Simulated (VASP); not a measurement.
# YS (Fm-3m) in VASP: a series of runs

The runs below take YS through single point, relaxation of cell and atoms, with PBEsol.

All numbers are computed with VASP 6.6.1; they aren't measurements. Logs are shortened: lines on timing, memory, paths and dates and some standing lists are left out, and cuts for length are marked.

## 1. The cell of the first run

The structure is cubic, space group Fm-3m (No. 225). The conventional cell has a = 5.525 Å, b = 5.525 Å, c = 5.525 Å, α = 90.00°, β = 90.00°, γ = 90.00°. Y (site symmetry m-3m) has 6 S at 2.76 Å within 3.6 Å. Within 3.6 Å of S (site symmetry m-3m) lie 6 Y at 2.76 Å.

## 2. Single point, PBEsol

File INCAR:

```
SYSTEM = YS
PREC = Accurate
ENCUT = 500
EDIFF = 1E-6
ISMEAR = 0
SIGMA = 0.1
LREAL = .False.
LASPH = .True.
NELM = 120
ALGO = Normal
ISIF = 2
LWAVE = .False.
LCHARG = .True.
GGA = PS
LELF = .True.
LVHAR = .True.
NBANDS = 16
GGA_COMPAT = .False.
```

File KPOINTS:

```
regular mesh
0
Gamma
  6 6 6
  0 0 0
```

File POSCAR:

```
YS
1.0
    0.0000000000      2.7624959600      2.7624959600
    2.7624959600      0.0000000000      2.7624959600
    2.7624959600      2.7624959600      0.0000000000
Y S
1 1
Direct
    0.0000000000      0.0000000000      0.0000000000
    0.5000000000      0.5000000000      0.5000000000
```

Potentials or basis: VASP PAW PBE potentials, release 64 (Y_sv, S).

The run is started by

```
$ cat potpaw_PBE.64/Y_sv/POTCAR potpaw_PBE.64/S/POTCAR > POTCAR
$ mpirun -np 1 vasp_std > vasp.out
```

OUTCAR:

```text
SYSTEM = YS
   PREC = Accurate
   ENCUT = 500
   EDIFF = 1E-6
   ISMEAR = 0
   LREAL = .False.
   LASPH = .True.
   NELM = 120
   ISIF = 2
   GGA = PS

 ion  position               nearest neighbor table
   1  0.000  0.000  0.000-   2 2.76   2 2.76   2 2.76   2 2.76   2 2.76   2 2.76
   2  0.500  0.500  0.500-   1 2.76   1 2.76   1 2.76   1 2.76   1 2.76   1 2.76

  LATTYP: Found a face centered cubic cell.
 ALAT       =     5.5249919200

  Lattice vectors:

 A1 = (   0.0000000000,   2.7624959600,   2.7624959600)
 A2 = (   2.7624959600,   0.0000000000,   2.7624959600)
 A3 = (   2.7624959600,   2.7624959600,   0.0000000000)

Analysis of symmetry for initial positions (statically):
=====================================================================
 Subroutine PRICEL returns:
 Original cell was already a primitive cell.

 Routine SETGRP: Setting up the symmetry group for a
 face centered cubic supercell.

 Subroutine GETGRP returns: Found 48 space group operations
 (whereof 48 operations were pure point group operations)
 out of a pool of 48 trial point group operations.

The static configuration has the point symmetry O_h .

Analysis of symmetry for dynamics (positions and initial velocities):
=====================================================================
 Subroutine PRICEL returns:
 Original cell was already a primitive cell.

 Routine SETGRP: Setting up the symmetry group for a
 face centered cubic supercell.

 Subroutine GETGRP returns: Found 48 space group operations
 (whereof 48 operations were pure point group operations)
 out of a pool of 48 trial point group operations.

The dynamic configuration has the point symmetry O_h .

 Subroutine INISYM returns: Found 48 space group operations
 (whereof 48 operations are pure point group operations),
 and found     1 'primitive' translations

----------------------------------------------------------------------------------------

                                     Primitive cell

  volume of cell :      42.1633

  direct lattice vectors                    reciprocal lattice vectors
     0.000000000  2.762495960  2.762495960    -0.180995740  0.180995740  0.180995740
     2.762495960  0.000000000  2.762495960     0.180995740 -0.180995740  0.180995740
     2.762495960  2.762495960  0.000000000     0.180995740  0.180995740 -0.180995740

  length of vectors
     3.906759253  3.906759253  3.906759253     0.313493817  0.313493817  0.313493817

  position of ions in fractional coordinates (direct lattice)
     0.000000000  0.000000000  0.000000000
     0.500000000  0.500000000  0.500000000

  ion indices of the primitive-cell ions
   primitive index   ion index
                 1           1
                 2           2

----------------------------------------------------------------------------------------

 KPOINTS: regular mesh

Automatic generation of k-mesh.
 Grid dimensions read from file:
 generate k-points for:    6    6    6

 Generating k-lattice:

  Cartesian coordinates                     Fractional coordinates (reciprocal lattice)
    -0.030165957  0.030165957  0.030165957     0.166666667  0.000000000  0.000000000
     0.030165957 -0.030165957  0.030165957     0.000000000  0.166666667  0.000000000
     0.030165957  0.030165957 -0.030165957     0.000000000  0.000000000  0.166666667

  Length of vectors
     0.052248970  0.052248970  0.052248970

  Shift w.r.t. Gamma in fractional coordinates (k-lattice)
     0.000000000  0.000000000  0.000000000

 Subroutine IBZKPT returns following result:
 ===========================================

 Found     16 irreducible k-points:

 Following reciprocal coordinates:
            Coordinates               Weight
  0.000000  0.000000  0.000000      1.000000
  0.166667  0.000000  0.000000      8.000000
  0.333333  0.000000  0.000000      8.000000
  0.500000  0.000000  0.000000      4.000000
  0.166667  0.166667  0.000000      6.000000
  0.333333  0.166667  0.000000     24.000000
[... 8 lines left out ...]
 -0.333333  0.333333  0.166667     24.000000
 -0.333333  0.500000  0.166667     12.000000
   k-points           NKPTS =     16   k-points in BZ     NKDIM =     16   number of bands    NBANDS=     16
   number of dos      NEDOS =    301   number of ions     NIONS =      2
   total plane-waves  NPLWV =  21952
   dimension x,y,z NGX =    28 NGY =   28 NGZ =   28
   dimension x,y,z NGXF=    56 NGYF=   56 NGZF=   56
   ions per type =               1   1
   NGX,Y,Z   is equivalent  to a cutoff of  11.91, 11.91, 11.91 a.u.
   NGXF,Y,Z  is equivalent  to a cutoff of  23.83, 23.83, 23.83 a.u.
 SYSTEM =  YS
   PREC   = accura    normal or accurate (medium, high low for compatibility)
   ISTART =      0    job   : 0-new  1-cont  2-samecut
   ICHARG =      2    charge: 1-file 2-atom 10-const
   ISPIN  =      1    spin polarized calculation?
   LNONCOLLINEAR =      F non collinear calculations
   LSORBIT =      F    spin-orbit coupling
   LASPH  =      T    aspherical Exc in radial PAW
   ENCUT  =  500.0 eV  36.75 Ry    6.06 a.u.   7.12  7.12  7.12*2*pi/ulx,y,z
   NELM   =    120;   NELMIN=  2; NELMDL= -5     # of ELM steps
   EDIFF  = 0.1E-05   stopping-criterion for ELM
   LREAL  =      F    real-space projection
   EDIFFG = 0.1E-04   stopping-criterion for IOM
   NSW    =      0    number of steps for IOM
   IBRION =     -1    ionic relax: 0-MD 1-quasi-New 2-CG
   NFREE  =      0    steps in history (QN), initial steepest desc. (CG)
   ISIF   =      2    stress and relaxation
   ISYM   =      2    0-nonsym 1-usesym 2-fastsym
   POTIM  = 0.5000    time-step for ionic-motion
   TEBEG  =    0.0;   TEEND  =   0.0 temperature during run
   PSTRESS=    0.0 pullay stress
   NELECT =      17.0000    total number of electrons
   NUPDOWN=      -1.0000    fix difference up-down
   EMIN   =  10.00;   EMAX   =-10.00  energy-range for DOS
   EFERMI =   0.00;   METHOD = LEGACY
   ISMEAR =     0;   SIGMA  =   0.10  broadening in eV -4-tet -1-fermi 0-gaus
   EFERMI_NEDOS =   21; number of points for ismear=-14 and -15
   IALGO  =     38    algorithm
   IMIX   =      4    mixing-type and parameters
     AMIX     =   0.40;   BMIX     =  1.00
     AMIX_MAG =   1.60;   BMIX_MAG =  1.00
  volume/ion in A,a.u.               =      21.08       142.27
[... 48 lines left out ...]
      2     -16.8162      2.00000
      3     -16.7156      2.00000
      4     -16.7156      2.00000
      5      -8.1516      2.00000
      6       1.9289      2.00000
[... 8 lines left out ...]
     15      14.4096      0.00000
     16      17.1006      0.00000

 k-point     3 :       0.3333    0.0000    0.0000
  band No.  band energies     occupation
      1     -36.7321      2.00000
      2     -17.0207      2.00000
      3     -16.7311      2.00000
      4     -16.7311      2.00000
      5      -7.5296      2.00000
      6       0.2368      2.00000
[... 8 lines left out ...]
     15      14.4462      0.00000
     16      14.6807      0.00000

 k-point     4 :       0.5000    0.0000    0.0000
  band No.  band energies     occupation
      1     -36.7254      2.00000
      2     -17.1175      2.00000
      3     -16.7388      2.00000
      4     -16.7388      2.00000
      5      -7.1836      2.00000
      6      -0.4780      2.00000
[... 8 lines left out ...]
     15      12.7724      0.00000
     16      12.7724      0.00000

 k-point     5 :       0.1667    0.1667    0.0000
  band No.  band energies     occupation
      1     -36.7434      2.00000
      2     -16.8075      2.00000
      3     -16.7373      2.00000
      4     -16.7373      2.00000
      5      -8.1056      2.00000
      6       1.4306      2.00000
[... 8 lines left out ...]
     15      14.8296      0.00000
     16      16.7595      0.00000

 k-point     6 :       0.3333    0.1667    0.0000
  band No.  band energies     occupation
      1     -36.7323      2.00000
      2     -16.9502      2.00000
      3     -16.7598      2.00000
      4     -16.7574      2.00000
      5      -7.7150      2.00000
      6       0.5748      2.00000
[... 8 lines left out ...]
     15      14.1469      0.00000
     16      14.9946      0.00000

 k-point     7 :       0.5000    0.1667    0.0000
  band No.  band energies     occupation
      1     -36.7233      2.00000
      2     -17.0631      2.00000
      3     -16.7901      2.00000
      4     -16.7607      2.00000
      5      -7.3480      2.00000
      6      -0.0081      2.00000
[... 8 lines left out ...]
     15      12.8184      0.00000
     16      13.9266      0.00000

 k-point     8 :      -0.3333    0.1667    0.0000
  band No.  band energies     occupation
      1     -36.7255      2.00000
      2     -17.0378      2.00000
      3     -16.8054      2.00000
      4     -16.7392      2.00000
      5      -7.3891      2.00000
      6       0.0377      2.00000
[... 8 lines left out ...]
     15      14.0339      0.00000
     16      14.1207      0.00000

 k-point     9 :      -0.1667    0.1667    0.0000
  band No.  band energies     occupation
      1     -36.7367      2.00000
      2     -16.9140      2.00000
      3     -16.7708      2.00000
      4     -16.7166      2.00000
      5      -7.8021      2.00000
      6       0.8668      2.00000
[... 8 lines left out ...]
     15      14.6734      0.00000
     16      15.0826      0.00000

 k-point    10 :       0.3333    0.3333    0.0000
  band No.  band energies     occupation
      1     -36.7258      2.00000
      2     -16.9548      2.00000
      3     -16.7961      2.00000
      4     -16.7961      2.00000
      5      -7.7764      2.00000
      6       0.6409      2.00000
[... 8 lines left out ...]
     15      13.9649      0.00000
     16      15.3377      0.00000

 k-point    11 :       0.5000    0.3333    0.0000
  band No.  band energies     occupation
      1     -36.7191      2.00000
      2     -16.9888      2.00000
      3     -16.8517      2.00000
      4     -16.8040      2.00000
      5      -7.6626      2.00000
      6       0.8642      2.00000
[... 8 lines left out ...]
     15      13.4956      0.00000
     16      15.6869      0.00000

 k-point    12 :      -0.3333    0.3333    0.0000
  band No.  band energies     occupation
      1     -36.7190      2.00000
      2     -16.9683      2.00000
      3     -16.9201      2.00000
      4     -16.7757      2.00000
      5      -7.4628      2.00000
      6       0.5450      2.00000
[... 8 lines left out ...]
     15      13.7962      0.00000
     16      14.3819      0.00000

 k-point    13 :       0.5000    0.5000    0.0000
  band No.  band energies     occupation
      1     -36.7170      2.00000
      2     -17.0055      2.00000
      3     -16.8254      2.00000
      4     -16.8254      2.00000
      5      -7.8146      2.00000
      6       1.0733      2.00000
[... 8 lines left out ...]
     15      13.9221      0.00000
     16      17.9802      0.00000

 k-point    14 :       0.5000    0.3333    0.1667
  band No.  band energies     occupation
      1     -36.7234      2.00000
      2     -16.9872      2.00000
      3     -16.8376      2.00000
      4     -16.7739      2.00000
      5      -7.5452      2.00000
      6       0.4519      2.00000
[... 8 lines left out ...]
     15      12.9951      0.00000
     16      14.5918      0.00000

 k-point    15 :      -0.3333    0.3333    0.1667
  band No.  band energies     occupation
      1     -36.7190      2.00000
      2     -16.9942      2.00000
      3     -16.8726      2.00000
      4     -16.7974      2.00000
      5      -7.4627      2.00000
      6       0.5455      2.00000
[... 8 lines left out ...]
     15      13.9656      0.00000
     16      14.7974      0.00000

 k-point    16 :      -0.3333    0.5000    0.1667
  band No.  band energies     occupation
      1     -36.7169      2.00000
      2     -16.9610      2.00000
      3     -16.8709      2.00000
      4     -16.8466      2.00000
      5      -7.6210      2.00000
      6       1.1956      2.00000
[... 8 lines left out ...]
     15      14.0555      0.00000
     16      15.7865      0.00000

------------------------ aborting loop because EDIFF is reached ----------------------------------------

  FORCE on cell =-STRESS in cart. coord.  units (eV):
  Direction    XX          YY          ZZ          XY          YZ          ZX
  --------------------------------------------------------------------------------------
  -------------------------------------------------------------------------------------
  Total       -0.9341719     -0.9341719     -0.9341719      0.0000000      0.0000000     -0.0000000
  in kB      -35.4978829    -35.4978829    -35.4978829      0.0000000      0.0000000     -0.0000000
  external PRESSURE =     -35.4978829 kB  Pullay stress =       0.0000000 kB

 VOLUME and BASIS-vectors are now :
 -----------------------------------------------------------------------------
  energy-cutoff  :      500.00
  volume of cell :       42.16
      direct lattice vectors                 reciprocal lattice vectors
     0.000000000  2.762495960  2.762495960    -0.180995740  0.180995740  0.180995740
     2.762495960  0.000000000  2.762495960     0.180995740 -0.180995740  0.180995740
     2.762495960  2.762495960  0.000000000     0.180995740  0.180995740 -0.180995740

 POSITION                                       TOTAL-FORCE (eV/Angst)
 -----------------------------------------------------------------------------------
      0.00000      0.00000      0.00000        -0.000000      0.000000     -0.000000
      2.76250      2.76250      2.76250         0.000000     -0.000000      0.000000
 -----------------------------------------------------------------------------------
    total drift:                                0.000000      0.000000      0.000000

  FREE ENERGIE OF THE ION-ELECTRON SYSTEM (eV)
  ---------------------------------------------------
  free  energy   TOTEN  =       -15.4870243769 eV

  energy  without entropy=      -15.4853420587  energy(sigma->0) =      -15.48618322
```

It took 27 s on 1 thread of AMD EPYC 7R13, shared host; peak memory 0.17 GiB.

Results:

```yaml
Free_energy: -15.4870 eV
Pressure: -3.5 GPa
Band_gap_on_the_k_mesh: zero (an odd number of electrons rules out a gap without spin polarisation)
```

Caveat: the cell stands under tension; the PAW data sets were made with another functional, which shifts forces and pressure a little; an odd number of electrons without spin polarisation forces a metal; a magnetic or distorted state may lie lower.

## 3. Single point, PBEsol

This run uses another cell than the first one, of 20.34 Å³/atom.

File INCAR:

```
PREC = Accurate ; ENCUT = 500
EDIFF = 1E-6 ; ISMEAR = 0
SIGMA = 0.1 ; LREAL = F
LASPH = T ; NELM = 120
ALGO = Normal ; ISIF = 2
LWAVE = F ; LCHARG = F
GGA = PS ; NBANDS = 16
GGA_COMPAT = F
```

File KPOINTS:

```
regular mesh
0
Gamma
  14 14 14
```

File POSCAR:

```
YS
1.0
    0.0000000000      2.7296727855      2.7296727855
    2.7296727855      0.0000000000      2.7296727855
    2.7296727855      2.7296727855      0.0000000000
Y S
1 1
Direct
    0.0000000000      0.0000000000      0.0000000000
    0.5000000000      0.5000000000      0.5000000000
```

Potentials or basis: VASP PAW PBE potentials, release 64 (Y_sv, S).

The run is started by

```
$ cat potpaw_PBE.64/Y_sv/POTCAR potpaw_PBE.64/S/POTCAR > POTCAR
$ mpirun -np 1 vasp_std > vasp.out
```

Wall time 90 s (1 thread of AMD EPYC 7R13, shared host); peak memory 0.22 GiB.

The run converged. Its results:

```yaml
Free_energy: -15.4749 eV
Pressure: 0.0 GPa
Band_gap_on_the_k_mesh: zero (an odd number of electrons rules out a gap without spin polarisation)
```

Levels at points of the mesh, in eV from the Fermi level:
```tsv
k point	band 7	band 8	band 9	band 10	band 11	band 12
(0.00, 0.00, 0.00)	-3.38	-3.38	-0.20	-0.20	-0.20	0.66
(0.50, 0.00, 0.00)	-5.29	-5.29	2.04	2.78	2.86	2.86
(0.50, 0.50, 0.00)	-4.09	-4.09	-2.41	1.94	3.28	3.93
```

Caveat: the PAW data sets were made with another functional, which shifts forces and pressure a little; an odd number of electrons without spin polarisation forces a metal; a magnetic or distorted state may lie lower.

## 4. Relaxation of cell and atoms, PBEsol

File INCAR:

```
SYSTEM = YS
PREC = Accurate
ENCUT = 500
EDIFF = 1E-7
ISMEAR = 0
SIGMA = 0.1
LREAL = .FALSE.
LASPH = .TRUE.
NELM = 120
ALGO = Normal
ISIF = 3
LWAVE = .FALSE.
LCHARG = .FALSE.
GGA = PS
IBRION = 2
NSW = 100
EDIFFG = -0.002
GGA_COMPAT = .FALSE.
NELMIN = 4
```

File KPOINTS:

```
Automatic mesh
0
G
  14 14 14
  0 0 0
```

File POSCAR:

```
YS
1.0
    0.0000000000      2.7624959600      2.7624959600
    2.7624959600      0.0000000000      2.7624959600
    2.7624959600      2.7624959600      0.0000000000
Y S
1 1
Direct
    0.0000000000      0.0000000000      0.0000000000
    0.5000000000      0.5000000000      0.5000000000
```

The run is started by

```
$ cat potpaw_PBE.64/Y_sv/POTCAR potpaw_PBE.64/S/POTCAR > POTCAR
$ mpirun -np 1 vasp_std > vasp.out
```

It took 4 min on 1 thread of AMD EPYC 7R13, shared host; peak memory 0.22 GiB.

Results (log left out):

| Quantity | Value |
| --- | --- |
| Free energy | -15.4753 eV |
| Relaxed volume | 20.34 Å³/atom |
| Relaxed cell | a = 3.860 Å, b = 3.860 Å, c = 3.860 Å, α = 60.00°, β = 60.00°, γ = 60.00° |
| Space group after relaxing (to 0.1 Å) | Fm-3m (No. 225) |
| Energy gained by relaxing | 8.3 meV/atom |
| Ionic steps | 3 |
| Pressure after relaxing | 0.0 GPa |
| Band gap on the k mesh | zero (an odd number of electrons rules out a gap without spin polarisation) |

Step by step:
```
step  energy change (eV)  largest force (eV/Å)  pressure (GPa)  volume (Å³)
   1              0.0000                0.0000           -3.44        42.16
   2             -0.0043                0.0000            3.34        39.46
   3             -0.0166                0.0000           -0.01        40.68
```

Final structure:
```cif
data_structure
_symmetry_space_group_name_H-M 'P 1'
_symmetry_Int_Tables_number 1
_cell_length_a 3.8603
_cell_length_b 3.8603
_cell_length_c 3.8603
_cell_angle_alpha 60.000
_cell_angle_beta 60.000
_cell_angle_gamma 60.000
_cell_volume 40.68
loop_
_atom_site_label
_atom_site_type_symbol
_atom_site_fract_x
_atom_site_fract_y
_atom_site_fract_z
_atom_site_occupancy
Y1 Y 0.00000 0.00000 0.00000 1
S1 S 0.50000 0.50000 0.50000 1
```

Levels at points of the mesh, in eV from the Fermi level:
| k point | band 6 | band 7 | band 8 | band 9 | band 10 | band 11 | band 12 |
| --- | --- | --- | --- | --- | --- | --- | --- |
| (0.00, 0.00, 0.00) | -3.38 | -3.38 | -3.38 | -0.20 | -0.20 | -0.20 | 0.66 |
| (0.50, 0.00, 0.00) | -7.19 | -5.29 | -5.29 | 2.04 | 2.78 | 2.86 | 2.86 |
| (0.50, 0.50, 0.00) | -5.52 | -4.09 | -4.09 | -2.41 | 1.94 | 3.28 | 3.93 |

Caveat: the PAW data sets were made with another functional, which shifts forces and pressure a little; an odd number of electrons without spin polarisation forces a metal; a magnetic or distorted state may lie lower.

## 5. Overview

| task | cell | k mesh | gap on the mesh (eV) | pressure (GPa) |
| --- | --- | --- | --- | --- |
| single point | a = 3.907 Å, angles 60.0°, 2 atoms | 6 × 6 × 6 | none | -3.5 |
| single point | a = 3.860 Å, angles 60.0°, 2 atoms | 14 × 14 × 14 | none | 0.0 |
| relaxation of cell and atoms | relaxed from a = 3.907 Å, angles 60.0°, 2 atoms | 14 × 14 × 14 | none | 0.0 |

Alike in all rows: level PBEsol; potentials or basis VASP PAW PBE potentials, release 64 (Y_sv, S); no spin polarisation; cutoff (eV) 500; smearing gaussian 0.1 eV.

Caveats: the PAW data sets were made with another functional, which shifts forces and pressure a little; an odd number of electrons without spin polarisation forces a metal; a magnetic or distorted state may lie lower; the cell stands under tension (at least some runs).

Total energies depend on the potentials used, so only differences within one code and one set of settings carry meaning.
